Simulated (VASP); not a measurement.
# ZrHg (P4mm) in VASP: notebook

Runs on ZrHg. Level: r2SCAN. Tasks: single point.

Program: VASP 6.6.1. These are calculated values, not measurements. Logs are shortened: lines on timing, memory, paths and dates and some standing lists are left out, and cuts for length are marked.

### 1 The cell of the first run

Symmetry: P4mm, No. 99, tetragonal system. The conventional cell has a = 3.147 Å, b = 3.147 Å, c = 4.170 Å, α = 90.00°, β = 90.00°, γ = 90.00°. Within 4.0 Å of Zr (site symmetry 4mm) lie 8 Hg at 3.02 to 3.08 Å and 4 Zr at 3.15 Å. Within 4.0 Å of Hg (site symmetry 4mm) lie 8 Zr at 3.02 to 3.08 Å and 4 Hg at 3.15 Å.

### 2 Single point, r2SCAN

The input, POSCAR:

```
ZrHg
1.0
    3.1470000000      0.0000000000      0.0000000000
    0.0000000000      3.1470000000      0.0000000000
    0.0000000000      0.0000000000      4.1700000000
Zr Hg
1 1
Direct
    0.5000000000      0.5000000000      0.5000000000
    0.0000000000      0.0000000000     -0.0089928058
```

The input, INCAR.step1:

```
SYSTEM = ZrHg
PREC = Accurate
ENCUT = 520
ISMEAR = 0
SIGMA = 0.15
LREAL = .False.
LASPH = .True.
NELM = 100
NBANDS = 19
GGA = PE
ALGO = Normal
EDIFF = 1E-4
LWAVE = .True.
LCHARG = .False.
```

The input, INCAR.step2:

```
SYSTEM = ZrHg
PREC = Accurate
ENCUT = 520
EDIFF = 1E-7
ISMEAR = 0
SIGMA = 0.15
LREAL = .False.
LASPH = .True.
NELM = 100
ALGO = Normal
ISIF = 2
LWAVE = .False.
LCHARG = .False.
METAGGA = R2SCAN
LMIXTAU = .True.
NBANDS = 19
ISTART = 1
```

The input, KPOINTS:

```
regular mesh
0
Gamma
  16 16 12
  0 0 0
```

Potentials or basis: VASP PAW PBE potentials, release 64 (Zr_sv, Hg).

Run with:

```console
$ cat potpaw_PBE.64/Zr_sv/POTCAR potpaw_PBE.64/Hg/POTCAR > POTCAR
$ cp INCAR.step1 INCAR
$ mpirun -np 1 vasp_std > vasp.out
$ cp INCAR.step2 INCAR
$ mpirun -np 1 vasp_std > vasp.out
```

OUTCAR:

```text
SYSTEM = ZrHg
   PREC = Accurate
   ENCUT = 520
   EDIFF = 1E-7
   ISMEAR = 0
   LREAL = .False.
   LASPH = .True.
   NELM = 100
   ISIF = 2
   METAGGA = R2SCAN
   ISTART = 1

 ion  position               nearest neighbor table
   1  0.500  0.500  0.500-   2 3.02   2 3.02   2 3.02   2 3.02   2 3.08   2 3.08   2 3.08   2 3.08

   2  0.000  0.000  0.991-   1 3.02   1 3.02   1 3.02   1 3.02   1 3.08   1 3.08   1 3.08   1 3.08

  LATTYP: Found a simple tetragonal cell.
 ALAT       =     3.1470000000
 C/A-ratio  =     1.3250714967

  Lattice vectors:

 A1 = (   3.1470000000,   0.0000000000,   0.0000000000)
 A2 = (   0.0000000000,   3.1470000000,   0.0000000000)
 A3 = (   0.0000000000,   0.0000000000,   4.1700000000)

Analysis of symmetry for initial positions (statically):
=====================================================================
 Subroutine PRICEL returns:
 Original cell was already a primitive cell.

 Routine SETGRP: Setting up the symmetry group for a
 simple tetragonal supercell.

 Subroutine GETGRP returns: Found  8 space group operations
 (whereof  8 operations were pure point group operations)
 out of a pool of 16 trial point group operations.

The static configuration has the point symmetry C_4v.

Analysis of symmetry for dynamics (positions and initial velocities):
=====================================================================
 Subroutine PRICEL returns:
 Original cell was already a primitive cell.

 Routine SETGRP: Setting up the symmetry group for a
 simple tetragonal supercell.

 Subroutine GETGRP returns: Found  8 space group operations
 (whereof  8 operations were pure point group operations)
 out of a pool of 16 trial point group operations.

The dynamic configuration has the point symmetry C_4v.

 Subroutine INISYM returns: Found  8 space group operations
 (whereof  8 operations are pure point group operations),
 and found     1 'primitive' translations

----------------------------------------------------------------------------------------

                                     Primitive cell

  volume of cell :      41.2980

  direct lattice vectors                    reciprocal lattice vectors
     3.147000000  0.000000000  0.000000000     0.317762949  0.000000000  0.000000000
     0.000000000  3.147000000  0.000000000     0.000000000  0.317762949  0.000000000
     0.000000000  0.000000000  4.170000000     0.000000000  0.000000000  0.239808153

  length of vectors
     3.147000000  3.147000000  4.170000000     0.317762949  0.317762949  0.239808153

  position of ions in fractional coordinates (direct lattice)
     0.500000000  0.500000000  0.500000000
     0.000000000  0.000000000  0.991007194

  ion indices of the primitive-cell ions
   primitive index   ion index
                 1           1
                 2           2

----------------------------------------------------------------------------------------

 KPOINTS: regular mesh

Automatic generation of k-mesh.
 Grid dimensions read from file:
 generate k-points for:   16   16   12

 Generating k-lattice:

  Cartesian coordinates                     Fractional coordinates (reciprocal lattice)
     0.019860184  0.000000000  0.000000000     0.062500000  0.000000000  0.000000000
     0.000000000  0.019860184  0.000000000     0.000000000  0.062500000  0.000000000
     0.000000000  0.000000000  0.019984013     0.000000000  0.000000000  0.083333333

  Length of vectors
     0.019860184  0.019860184  0.019984013

  Shift w.r.t. Gamma in fractional coordinates (k-lattice)
     0.000000000  0.000000000  0.000000000

 Subroutine IBZKPT returns following result:
 ===========================================

 Found    315 irreducible k-points:

 Following reciprocal coordinates:
            Coordinates               Weight
  0.000000  0.000000  0.000000      1.000000
  0.062500  0.000000  0.000000      4.000000
  0.125000  0.000000  0.000000      4.000000
  0.187500  0.000000  0.000000      4.000000
  0.250000  0.000000  0.000000      4.000000
  0.312500  0.000000  0.000000      4.000000
[... 16 lines left out ...]
  0.437500  0.125000  0.000000      8.000000
  0.500000  0.125000  0.000000      4.000000
 [... further k-points ...]
   k-points           NKPTS =    315   k-points in BZ     NKDIM =    315   number of bands    NBANDS=     19
   number of dos      NEDOS =    301   number of ions     NIONS =      2
   total plane-waves  NPLWV =  18432
   dimension x,y,z NGX =    24 NGY =   24 NGZ =   32
   dimension x,y,z NGXF=    48 NGYF=   48 NGZF=   64
   ions per type =               1   1
   NGX,Y,Z   is equivalent  to a cutoff of  12.68, 12.68, 12.76 a.u.
   NGXF,Y,Z  is equivalent  to a cutoff of  25.36, 25.36, 25.51 a.u.
 SYSTEM =  ZrHg
   PREC   = accura    normal or accurate (medium, high low for compatibility)
   ISTART =      1    job   : 0-new  1-cont  2-samecut
   ICHARG =      0    charge: 1-file 2-atom 10-const
   ISPIN  =      1    spin polarized calculation?
   LNONCOLLINEAR =      F non collinear calculations
   LSORBIT =      F    spin-orbit coupling
   LASPH  =      T    aspherical Exc in radial PAW
   ENCUT  =  520.0 eV  38.22 Ry    6.18 a.u.   5.85  5.85  7.75*2*pi/ulx,y,z
   NELM   =    100;   NELMIN=  2; NELMDL=  0     # of ELM steps
   EDIFF  = 0.1E-06   stopping-criterion for ELM
   LREAL  =      F    real-space projection
   EDIFFG = 0.1E-05   stopping-criterion for IOM
   NSW    =      0    number of steps for IOM
   IBRION =     -1    ionic relax: 0-MD 1-quasi-New 2-CG
   NFREE  =      0    steps in history (QN), initial steepest desc. (CG)
   ISIF   =      2    stress and relaxation
   ISYM   =      2    0-nonsym 1-usesym 2-fastsym
   POTIM  = 0.5000    time-step for ionic-motion
   TEBEG  =    0.0;   TEEND  =   0.0 temperature during run
   PSTRESS=    0.0 pullay stress
   NELECT =      24.0000    total number of electrons
   NUPDOWN=      -1.0000    fix difference up-down
   EMIN   =  10.00;   EMAX   =-10.00  energy-range for DOS
   EFERMI =   0.00;   METHOD = LEGACY
   ISMEAR =     0;   SIGMA  =   0.15  broadening in eV -4-tet -1-fermi 0-gaus
   EFERMI_NEDOS =   21; number of points for ismear=-14 and -15
   IALGO  =     38    algorithm
   IMIX   =      4    mixing-type and parameters
     AMIX     =   0.40;   BMIX     =  1.00
     AMIX_MAG =   1.60;   BMIX_MAG =  1.00
  volume/ion in A,a.u.               =      20.65       139.35
  Fermi-wavevector in a.u.,A,eV,Ry     =   1.366162  2.581671 25.393879  1.866397
  Thomas-Fermi vector in A             =   2.492326
   LORBIT       =      0    0 simple, 1 ext, 2 COOP (PROOUT), +10 PAW based schemes
   METAGGA = R2SCAN    functional components
   LHFCALC =     F    Hartree Fock is set to
   AEXX    =    0.0000 exact exchange contribution
   IVDW    =     0    specifies the selected vdW correction
   LEPSILON=     F    determine dielectric tensor
   LRPA    =     F    only Hartree local field effects (RPA)
 non-spin polarized calculation
 Gauss-broadening in eV      SIGMA  =   0.15
  energy-cutoff  :      520.00
  volume of cell :       41.30
 maximum number of plane-waves:      1144
 NGX is ok and might be reduce to    24
   NGX = 11   NGY = 11   NGZ = 15

 number of electron      24.0000001 magnetization

 Free energy of the ion-electron system (eV)
  ---------------------------------------------------
  ext. energy  EPLUGINS =         0.00000000
  ---------------------------------------------------
  free energy    TOTEN  =       -72.56494275 eV

  energy without entropy =      -72.54212985  energy(sigma->0) =      -72.55353630

 E-fermi :   7.2229     XC(G=0): -12.6088

 val. band max:        7.2213016367   @ k =   0.2500   0.1250   0.3333
 cond. band min:       7.2252278069   @ k =   0.3125   0.1250   0.0833
 fundamental gap:      0.0039261702
 Fermi energy:         7.2228855689

 k-point     1 :       0.0000    0.0000    0.0000
  band No.  band energies     occupation
      1     -43.4627      2.00000
      2     -20.9396      2.00000
      3     -20.4259      2.00000
      4     -20.4259      2.00000
      5      -2.1273      2.00000
      6      -1.5188      2.00000
[... 11 lines left out ...]
     18      15.4086      0.00000
     19      16.4366      0.00000

 k-point     2 :       0.0625    0.0000    0.0000
  band No.  band energies     occupation
      1     -43.4603      2.00000
      2     -20.9371      2.00000
      3     -20.4524      2.00000
      4     -20.4238      2.00000
      5      -2.0481      2.00000
      6      -1.4861      2.00000
[... 11 lines left out ...]
     18      15.6473      0.00000
     19      16.7996      0.00000

 k-point     3 :       0.1250    0.0000    0.0000
  band No.  band energies     occupation
      1     -43.4534      2.00000
      2     -20.9299      2.00000
      3     -20.5271      2.00000
      4     -20.4179      2.00000
      5      -1.8363      2.00000
      6      -1.3702      2.00000
[... 11 lines left out ...]
     18      16.2572      0.00000
     19      17.0746      0.00000

 k-point     4 :       0.1875    0.0000    0.0000
  band No.  band energies     occupation
      1     -43.4430      2.00000
      2     -20.9192      2.00000
      3     -20.6373      2.00000
      4     -20.4090      2.00000
      5      -1.6065      2.00000
      6      -1.0791      2.00000
[... 11 lines left out ...]
     18      17.0645      0.00000
     19      17.0876      0.00000

 k-point     5 :       0.2500    0.0000    0.0000
  band No.  band energies     occupation
      1     -43.4308      2.00000
      2     -20.9065      2.00000
      3     -20.7649      2.00000
      4     -20.3984      2.00000
      5      -1.4597      2.00000
      6      -0.8015      2.00000
[... 11 lines left out ...]
     18      16.8415      0.00000
     19      18.0611      0.00000
[... 334 lines left out ...]
      2     -20.8829      2.00000
      3     -20.8772      2.00000
      4     -20.4836      2.00000
      5      -1.1115      2.00000
      6      -0.7267      2.00000
[... 11 lines left out ...]
     18      15.7633      0.00000
     19      17.8708      0.00000

 k-point    22 :       0.3750    0.1250    0.0000
  band No.  band energies     occupation
      1     -43.3991      2.00000
      2     -20.9804      2.00000
      3     -20.8716      2.00000
      4     -20.4735      2.00000
      5      -1.0467      2.00000
      6      -0.8192      2.00000
[... 11 lines left out ...]
     18      16.0437      0.00000
     19      18.0235      0.00000

 k-point    23 :       0.4375    0.1250    0.0000
  band No.  band energies     occupation
      1     -43.3922      2.00000
      2     -21.0484      2.00000
      3     -20.8641      2.00000
      4     -20.4667      2.00000
      5      -1.0017      2.00000
      6      -0.8798      2.00000
[... 11 lines left out ...]
     18      17.0640      0.00000
     19      18.4085      0.00000

 k-point    24 :       0.5000    0.1250    0.0000
  band No.  band energies     occupation
      1     -43.3898      2.00000
      2     -21.0722      2.00000
      3     -20.8615      2.00000
      4     -20.4643      2.00000
      5      -0.9849      2.00000
      6      -0.9010      2.00000
[... 11 lines left out ...]
     18      18.0940      0.00000
     19      18.1939      0.00000

 [... further k-points ...]

------------------------ aborting loop because EDIFF is reached ----------------------------------------

  FORCE on cell =-STRESS in cart. coord.  units (eV):
  Direction    XX          YY          ZZ          XY          YZ          ZX
  --------------------------------------------------------------------------------------
  -------------------------------------------------------------------------------------
  Total        0.8164166      0.8164166      1.1567796      0.0000000      0.0000000      0.0000000
  in kB       31.6732670     31.6732670     44.8778092      0.0000000      0.0000000      0.0000000
  external PRESSURE =      36.0747811 kB  Pullay stress =       0.0000000 kB

 VOLUME and BASIS-vectors are now :
 -----------------------------------------------------------------------------
  energy-cutoff  :      520.00
  volume of cell :       41.30
      direct lattice vectors                 reciprocal lattice vectors
     3.147000000  0.000000000  0.000000000     0.317762949  0.000000000  0.000000000
     0.000000000  3.147000000  0.000000000     0.000000000  0.317762949  0.000000000
     0.000000000  0.000000000  4.170000000     0.000000000  0.000000000  0.239808153

 POSITION                                       TOTAL-FORCE (eV/Angst)
 -----------------------------------------------------------------------------------
      1.57350      1.57350      2.08500         0.000000      0.000000     -0.204746
      0.00000      0.00000      4.13250        -0.000000     -0.000000      0.204746
 -----------------------------------------------------------------------------------
    total drift:                                0.000000      0.000000     -0.000053

  FREE ENERGIE OF THE ION-ELECTRON SYSTEM (eV)
  ---------------------------------------------------
  free  energy   TOTEN  =       -72.5649427530 eV

  energy  without entropy=      -72.5421298491  energy(sigma->0) =      -72.55353630
```

Run time: 19 min. Hardware: 1 thread of Oxide Virtual Turin-like, shared host; peak memory 0.33 GiB.

Results:

| Property | Result |
| --- | --- |
| Free energy | -72.5649 eV |
| Pressure | 3.6 GPa |
| Largest force | 0.205 eV/Å |
| Band gap on the k mesh | zero (bands 12 and 13 overlap by 1.32 eV) |

Forces in eV/Å, atoms in the order of the input:
```
Zr   0.000  0.000 -0.205
Hg   0.000  0.000  0.205
```

Stress tensor (GPa, compression positive):
```
3.17 0.00 0.00
0.00 3.17 0.00
0.00 0.00 4.49
```

Caveat: the cell differs from its parent crystal (all Hg atoms moved +0.037 Å, as atom 2 towards its neighbour atom 2 (Hg) at 4.170 Å); the cell stands under pressure; the PAW data sets were made with another functional, which shifts forces and pressure a little; spin-orbit coupling is left out, which moves the levels of the heavy elements.

### 3 Single point, r2SCAN

POSCAR, as its differences from that of step 2:

```diff
@@ -9,2 +9,2 @@
     0.5000000000      0.5000000000      0.5000000000
-    0.0000000000      0.0000000000     -0.0089928058
+    0.0000000000      0.0000000000     -0.0029976019
```

The input, INCAR.step1:

```
SYSTEM = ZrHg
  ALGO = Normal
  EDIFF = 1E-4
  ENCUT = 520
  GGA = PE
  ISMEAR = 0
  LASPH = .True.
  LCHARG = .False.
  LREAL = .False.
  LWAVE = .True.
  NBANDS = 19
  NELM = 100
  PREC = Accurate
  SIGMA = 0.15
```

The input, INCAR.step2:

```
SYSTEM = ZrHg
  ALGO = Normal
  EDIFF = 1E-6
  ENCUT = 520
  ISIF = 2
  ISMEAR = 0
  ISTART = 1
  LASPH = .True.
  LCHARG = .False.
  LMIXTAU = .True.
  LREAL = .False.
  LWAVE = .False.
  METAGGA = R2SCAN
  NBANDS = 19
  NELM = 100
  PREC = Accurate
  SIGMA = 0.15
```

The input, KPOINTS:

```
k-points
0
Gamma
  16 16 12
  0 0 0
```

Potentials or basis: VASP PAW PBE potentials, release 64 (Zr_sv, Hg).

Run with:

```console
$ cat potpaw_PBE.64/Zr_sv/POTCAR potpaw_PBE.64/Hg/POTCAR > POTCAR
$ cp INCAR.step1 INCAR
$ mpirun -np 1 vasp_std > vasp.out
$ cp INCAR.step2 INCAR
$ mpirun -np 1 vasp_std > vasp.out
```

It took 12 min on 1 thread of Oxide Virtual Turin-like, shared host; peak memory 0.33 GiB.

The run converged. Its results:

```yaml
Free_energy: -72.5683 eV
Pressure: 3.5 GPa
Largest_force: 0.068 eV/Å
Band_gap_on_the_k_mesh: zero (bands 12 and 13 overlap by 1.33 eV)
```

Forces in eV/Å, atoms in the order of the input:
```
Zr   0.000  0.000 -0.068
Hg   0.000  0.000  0.068
```

Stress tensor (GPa, compression positive):
```
3.09 0.00 0.00
0.00 3.09 0.00
0.00 0.00 4.46
```

Levels at points of the mesh, in eV from the Fermi level:
| k point | band 10 | band 11 | band 12 | band 13 | band 14 | band 15 |
| --- | --- | --- | --- | --- | --- | --- |
| (0.00, 0.00, 0.00) | -7.08 | -0.88 | -0.47 | 1.66 | 3.57 | 3.57 |
| (0.50, 0.00, 0.00) | -3.99 | -3.87 | -1.39 | -0.56 | 1.96 | 3.33 |
| (0.50, 0.50, 0.00) | -3.11 | 0.41 | 0.41 | 1.84 | 1.84 | 2.08 |
| (0.00, 0.00, 0.50) | -6.61 | -4.71 | -1.25 | 1.60 | 2.07 | 2.07 |
| (0.50, 0.00, 0.50) | -4.52 | -1.41 | -0.44 | -0.28 | 2.81 | 3.44 |
| (0.50, 0.50, 0.50) | -2.84 | -2.25 | -2.25 | -0.07 | 3.19 | 5.97 |

Caveat: the cell differs from its parent crystal (all Hg atoms moved +0.013 Å, as atom 2 towards its neighbour atom 2 (Hg) at 4.170 Å); the cell stands under pressure; the PAW data sets were made with another functional, which shifts forces and pressure a little; spin-orbit coupling is left out, which moves the levels of the heavy elements.
